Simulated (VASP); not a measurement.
# HCl (Imm2) in VASP: relaxation of the atoms with PBEsol

Aim: the relaxation of the atoms of HCl with PBEsol.

Program: VASP 6.6.1. These are calculated values, not measurements. Logs are shortened: lines on timing, memory, paths and dates and some standing lists are left out, and cuts for length are marked.

## 1. The cell of the first run

The structure is orthorhombic, space group Imm2 (No. 44). Conventional cell: a = 3.929 Å, b = 3.941 Å, c = 5.414 Å, α = 90.00°, β = 90.00°, γ = 90.00°. H (site symmetry mm2) has 1 Cl at 1.31 Å within 1.8 Å. Within 1.8 Å of Cl (site symmetry mm2) lie 1 H at 1.31 Å.

## 2. Relaxation of the atoms, PBEsol (strain along c alone, the other axes held: +3.0 %)

INCAR reads:

```
ALGO = Normal
EDIFF = 1E-7
EDIFFG = -0.008
ENCUT = 450
GGA = PS
GGA_COMPAT = F
IBRION = 2
ISIF = 2
ISMEAR = 0
LASPH = T
LCHARG = F
LREAL = F
LWAVE = F
NELM = 120
NELMIN = 4
NSW = 60
PREC = Accurate
SIGMA = 0.02
```

KPOINTS reads:

```
k-points
0
Gamma
  6 6 4
```

POSCAR reads:

```
HCl
1.0
    3.9288152430      0.0000000000      0.0000000000
    0.0000000000      3.9412351450      0.0000000000
    0.0000000000      0.0000000000      5.4140015582
H Cl
2 2
Direct
    0.0000000000      0.0000000000      0.7128564588
    0.5000000000      0.5000000000      0.2128564588
    0.0000000000      0.0000000000      0.9551435412
    0.5000000000      0.5000000000      0.4551435412
```

Potentials or basis: VASP PAW PBE potentials, release 64 (H, Cl).

Command:

```console
> cat potpaw_PBE.64/H/POTCAR potpaw_PBE.64/Cl/POTCAR > POTCAR
> mpirun -np 1 vasp_std > vasp.out
```

OUTCAR:

```text
EDIFF = 1E-7
   EDIFFG = -0.008
   ENCUT = 450
   GGA = PS
   IBRION = 2
   ISIF = 2
   ISMEAR = 0
   LASPH = T
   LREAL = F
   NELM = 120
   NELMIN = 4
   NSW = 60
   PREC = Accurate

 ion  position               nearest neighbor table
   1  0.000  0.000  0.713-   3 1.31
   2  0.500  0.500  0.213-   4 1.31
   3  0.000  0.000  0.955-   1 1.31
   4  0.500  0.500  0.455-   2 1.31

  LATTYP: Found a simple orthorhombic cell.
 ALAT       =     3.9288152430
 B/A-ratio  =     1.0031612334
 C/A-ratio  =     1.3780239648

  Lattice vectors:

 A1 = (   3.9288152430,   0.0000000000,   0.0000000000)
 A2 = (   0.0000000000,   3.9412351450,   0.0000000000)
 A3 = (   0.0000000000,   0.0000000000,   5.4140015582)

Analysis of symmetry for initial positions (statically):
=====================================================================
 Subroutine PRICEL returns following result:

  LATTYP: Found a body centered orthorhombic cell.
 ALAT       =     3.9288152430
 B/A-ratio  =     1.0031612334
 C/A-ratio  =     1.3780239648

  Lattice vectors:

 A1 = (  -1.9644076215,  -1.9706175725,  -2.7070007791)
 A2 = (   1.9644076215,   1.9706175725,  -2.7070007791)
 A3 = (   1.9644076215,  -1.9706175725,   2.7070007791)

   2 primitive cells build up your supercell.

 Routine SETGRP: Setting up the symmetry group for a
 simple orthorhombic supercell.

 Subroutine GETGRP returns: Found  4 space group operations
 (whereof  4 operations were pure point group operations)
 out of a pool of  8 trial point group operations.

The static configuration has the point symmetry C_2v.

Analysis of symmetry for dynamics (positions and initial velocities):
=====================================================================
 Subroutine PRICEL returns following result:

  LATTYP: Found a body centered orthorhombic cell.
 ALAT       =     3.9288152430
 B/A-ratio  =     1.0031612334
 C/A-ratio  =     1.3780239648

  Lattice vectors:

 A1 = (  -1.9644076215,  -1.9706175725,  -2.7070007791)
 A2 = (   1.9644076215,   1.9706175725,  -2.7070007791)
 A3 = (   1.9644076215,  -1.9706175725,   2.7070007791)

   2 primitive cells build up your supercell.

 Routine SETGRP: Setting up the symmetry group for a
 simple orthorhombic supercell.

 Subroutine GETGRP returns: Found  4 space group operations
 (whereof  4 operations were pure point group operations)
 out of a pool of  8 trial point group operations.

The dynamic configuration has the point symmetry C_2v.

 Subroutine INISYM returns: Found  4 space group operations
 (whereof  4 operations are pure point group operations),
 and found     2 'primitive' translations

----------------------------------------------------------------------------------------

                                     Primitive cell

  volume of cell :      41.9162

  direct lattice vectors                    reciprocal lattice vectors
    -1.964407621 -1.970617572 -2.707000779     0.000000000 -0.253727566 -0.184706264
     1.964407621  1.970617572 -2.707000779     0.254529658  0.000000000 -0.184706264
     1.964407621 -1.970617573  2.707000779     0.254529658 -0.253727566  0.000000000

  length of vectors
     3.882020626  3.882020626  3.882020626     0.313837668  0.314486487  0.359392577

  position of ions in fractional coordinates (direct lattice)
     0.287143541  0.287143541  0.000000000
     0.044856459  0.044856459  0.000000000

  ion indices of the primitive-cell ions
   primitive index   ion index
                 1           1
                 2           3

----------------------------------------------------------------------------------------

 KPOINTS: k-points

Automatic generation of k-mesh.
 Grid dimensions read from file:
 generate k-points for:    6    6    4

 Generating k-lattice:

  Cartesian coordinates                     Fractional coordinates (reciprocal lattice)
     0.042421610  0.000000000  0.000000000     0.166666667  0.000000000  0.000000000
     0.000000000  0.042287928  0.000000000     0.000000000  0.166666667  0.000000000
     0.000000000  0.000000000  0.046176566     0.000000000  0.000000000  0.250000000

  Length of vectors
     0.042421610  0.042287928  0.046176566

  Shift w.r.t. Gamma in fractional coordinates (k-lattice)
     0.000000000  0.000000000  0.000000000

 Subroutine IBZKPT returns following result:
 ===========================================

 Found     48 irreducible k-points:

 Following reciprocal coordinates:
            Coordinates               Weight
  0.000000  0.000000  0.000000      1.000000
  0.166667  0.000000  0.000000      2.000000
  0.333333  0.000000  0.000000      2.000000
  0.500000  0.000000  0.000000      1.000000
  0.000000  0.166667  0.000000      2.000000
  0.166667  0.166667  0.000000      4.000000
[... 16 lines left out ...]
  0.333333  0.166667  0.250000      8.000000
  0.500000  0.166667  0.250000      4.000000
 [... further k-points ...]
   k-points           NKPTS =     48   k-points in BZ     NKDIM =     48   number of bands    NBANDS=     12
   number of dos      NEDOS =    301   number of ions     NIONS =      4
   total plane-waves  NPLWV =  31360
   dimension x,y,z NGX =    28 NGY =   28 NGZ =   40
   dimension x,y,z NGXF=    56 NGYF=   56 NGZF=   80
   ions per type =               2   2
   NGX,Y,Z   is equivalent  to a cutoff of  11.85, 11.81, 12.28 a.u.
   NGXF,Y,Z  is equivalent  to a cutoff of  23.70, 23.62, 24.57 a.u.
 SYSTEM =  unknown system
   PREC   = accura    normal or accurate (medium, high low for compatibility)
   ISTART =      0    job   : 0-new  1-cont  2-samecut
   ICHARG =      2    charge: 1-file 2-atom 10-const
   ISPIN  =      1    spin polarized calculation?
   LNONCOLLINEAR =      F non collinear calculations
   LSORBIT =      F    spin-orbit coupling
   LASPH  =      T    aspherical Exc in radial PAW
   ENCUT  =  450.0 eV  33.07 Ry    5.75 a.u.   6.80  6.82  9.36*2*pi/ulx,y,z
   NELM   =    120;   NELMIN=  4; NELMDL= -5     # of ELM steps
   EDIFF  = 0.1E-06   stopping-criterion for ELM
   LREAL  =      F    real-space projection
   EDIFFG = -.8E-02   stopping-criterion for IOM
   NSW    =     60    number of steps for IOM
   IBRION =      2    ionic relax: 0-MD 1-quasi-New 2-CG
   NFREE  =      1    steps in history (QN), initial steepest desc. (CG)
   ISIF   =      2    stress and relaxation
   ISYM   =      2    0-nonsym 1-usesym 2-fastsym
   POTIM  = 0.5000    time-step for ionic-motion
   TEBEG  =    0.0;   TEEND  =   0.0 temperature during run
   PSTRESS=    0.0 pullay stress
   NELECT =      16.0000    total number of electrons
   NUPDOWN=      -1.0000    fix difference up-down
   EMIN   =  10.00;   EMAX   =-10.00  energy-range for DOS
   EFERMI =   0.00;   METHOD = LEGACY
   ISMEAR =     0;   SIGMA  =   0.02  broadening in eV -4-tet -1-fermi 0-gaus
   EFERMI_NEDOS =   21; number of points for ismear=-14 and -15
   IALGO  =     38    algorithm
   IMIX   =      4    mixing-type and parameters
     AMIX     =   0.40;   BMIX     =  1.00
     AMIX_MAG =   1.60;   BMIX_MAG =  1.00
  volume/ion in A,a.u.               =      20.96       141.43
  Fermi-wavevector in a.u.,A,eV,Ry     =   0.942564  1.781187 12.087774  0.888426
  Thomas-Fermi vector in A             =   2.070185
   LORBIT       =      0    0 simple, 1 ext, 2 COOP (PROOUT), +10 PAW based schemes
   GGA     = PS    functional components
   LHFCALC =     F    Hartree Fock is set to
   AEXX    =    0.0000 exact exchange contribution
   IVDW    =     0    specifies the selected vdW correction
   LEPSILON=     F    determine dielectric tensor
   LRPA    =     F    only Hartree local field effects (RPA)
 conjugate gradient relaxation of ions
 non-spin polarized calculation
 Gauss-broadening in eV      SIGMA  =   0.02
  energy-cutoff  :      450.00
  volume of cell :       83.83
 maximum number of plane-waves:      1844
 NGX is ok and might be reduce to    28
   NGX = 13   NGY = 13   NGZ = 19

--------------------------------------- Ionic step        1  -------------------------------------------

 number of electron      15.9999997 magnetization

 Free energy of the ion-electron system (eV)
  ---------------------------------------------------
  ext. energy  EPLUGINS =         0.00000000
  ---------------------------------------------------
  free energy    TOTEN  =       -12.44069852 eV

  energy without entropy =      -12.44069852  energy(sigma->0) =      -12.44069852

------------------------ aborting loop because EDIFF is reached ----------------------------------------

  FORCE on cell =-STRESS in cart. coord.  units (eV):
  Direction    XX          YY          ZZ          XY          YZ          ZX
  --------------------------------------------------------------------------------------
  -------------------------------------------------------------------------------------
  Total       -0.1233517     -0.1356989     -1.2974614      0.0000000      0.0000000      0.0000000
  in kB       -2.3574551     -2.5934300    -24.7966319      0.0000000      0.0000000      0.0000000
  external PRESSURE =      -9.9158390 kB  Pullay stress =       0.0000000 kB
[... 61 lines left out ...]
  energy  without entropy=      -12.4289927833  energy(sigma->0) =      -12.42899278

--------------------------------------- Ionic step        3  -------------------------------------------

 number of electron      15.9999996 magnetization

 Free energy of the ion-electron system (eV)
  ---------------------------------------------------
  ext. energy  EPLUGINS =         0.00000000
  ---------------------------------------------------
  free energy    TOTEN  =       -12.44745890 eV

  energy without entropy =      -12.44745890  energy(sigma->0) =      -12.44745890

 E-fermi :  -2.4907     XC(G=0):  -7.0996

 val. band max:       -2.6240927856   @ k =   0.0000   0.0000   0.0000
 cond. band min:       2.4879284036   @ k =   0.0000   0.0000   0.0000
 fundamental gap:      5.1120211893
 Fermi energy:        -2.4907096435

 k-point     1 :       0.0000    0.0000    0.0000
  band No.  band energies     occupation
      1     -16.6695      2.00000
      2     -16.2208      2.00000
      3      -7.5530      2.00000
      4      -6.2756      2.00000
      5      -3.2963      2.00000
      6      -3.2822      2.00000
      7      -2.6317      2.00000
      8      -2.6241      2.00000
      9       2.4879      0.00000
     10       3.1517      0.00000
     11       7.1420      0.00000
     12       7.6422      0.00000
[... 331 lines left out ...]
 k-point    24 :       0.5000    0.1667    0.2500
  band No.  band energies     occupation
      1     -16.3566      2.00000
      2     -16.3566      2.00000
      3      -6.9373      2.00000
      4      -6.9373      2.00000
      5      -3.8177      2.00000
      6      -3.8177      2.00000
      7      -3.0387      2.00000
      8      -3.0387      2.00000
      9       4.3268      0.00000
     10       4.3268      0.00000
     11       6.9853      0.00000
     12       6.9853      0.00000

 [... further k-points ...]
[... 5 lines left out ...]
  --------------------------------------------------------------------------------------
  -------------------------------------------------------------------------------------
  Total       -0.1094540     -0.1215991     -0.1873464      0.0000000      0.0000000      0.0000000
  in kB       -2.0918463     -2.3239597     -3.5804990      0.0000000      0.0000000      0.0000000
  external PRESSURE =      -2.6654350 kB  Pullay stress =       0.0000000 kB
[... 19 lines left out ...]
  FREE ENERGIE OF THE ION-ELECTRON SYSTEM (eV)
  ---------------------------------------------------
  free  energy   TOTEN  =       -12.4474589048 eV

  energy  without entropy=      -12.4474589048  energy(sigma->0) =      -12.44745890

 reached required accuracy - stopping structural energy minimisation
```

It took 68 s on 1 thread of Intel Xeon 8259CL, shared host; peak memory 0.19 GiB.

Results:

```yaml
Free_energy: -12.4475 eV
Energy_gained_by_relaxing: 1.7 meV/atom
Ionic_steps: 3
Pressure_after_relaxing: -0.3 GPa
Band_gap_on_the_k_mesh: 5.11 eV
```

Step by step:
```csv
step,energy change (eV),largest force (eV/Å),pressure (GPa)
1,0.0000,0.4230,-0.99
2,0.0117,0.7542,0.98
3,-0.0068,0.0003,-0.27
```

Final structure:
```
H Cl
1.0
     3.92882    0.00000    0.00000
     0.00000    3.94124    0.00000
     0.00000    0.00000    5.41400
H Cl
2 2
Direct
  0.00000 0.00000 0.71431
  0.50000 0.50000 0.21431
  0.00000 0.00000 0.95369
  0.50000 0.50000 0.45369
```

Caveat: the cell differs from its parent crystal (strain along c alone, the other axes held: +3.0 %); this functional lacks dispersion, which holds the molecules together, so the pressure and a relaxed volume are unreliable; the PAW data sets were made with another functional, which shifts forces and pressure a little.
